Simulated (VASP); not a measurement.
Input of a VASP 6.6.1 run:

The input INCAR:

```
ALGO = Fast
EDIFF = 1E-7
ENCUT = 520
GGA = PS
ISIF = 2
ISMEAR = 0
LASPH = T
LCHARG = T
LELF = T
LREAL = F
LVHAR = T
LWAVE = F
NBANDS = 21
NELM = 100
PREC = Accurate
SIGMA = 0.03
```

Contents of KPOINTS:

```
k-points
0
Gamma
  8 8 6
```

Contents of POSCAR:

```
AlInSb2
1.0
    4.5061655400      0.0000000000      0.0000000000
    0.0000000000      4.5061655400      0.0000000000
    0.0000000000      0.0000000000      6.3488229900
Al In Sb
1 1 2
Direct
    0.0000000000      0.0000000000      0.0000000000
    0.5000000000      0.5000000000      0.5000000000
    0.0000000000      0.5000000000      0.2333653700
    0.5000000000      0.0000000000      0.7666346300
```

Potentials or basis: VASP PAW PBE potentials, release 64 (Al, In_d, Sb).

Launch:

```console
$ cat potpaw_PBE.64/Al/POTCAR potpaw_PBE.64/In_d/POTCAR potpaw_PBE.64/Sb/POTCAR > POTCAR
$ mpirun -np 1 vasp_std > vasp.out
```

Q: Predict the pressure.

A: -0.6 GPa.

Q: What does it give for the band gap on the k mesh?

A: 0.41 eV, direct.

Q: Estimate the largest force.

A: 0.035 eV/Å.

Forces on the atoms (eV/Å):
```
Al   0.000  0.000  0.000
In   0.000  0.000  0.000
Sb   0.000  0.000  0.035
Sb   0.000  0.000 -0.035
```

Caveat: the PAW data sets were made with another functional, which shifts forces and pressure a little; spin-orbit coupling is left out, which moves the levels of the heavy elements. A k mesh can miss the band edges.

Timing: the PBEsol single point behind this (4 atoms in its input) took 74 s (wall time) on one MPI rank of Intel Xeon 6975P-C (Granite Rapids). The host was shared with other jobs.
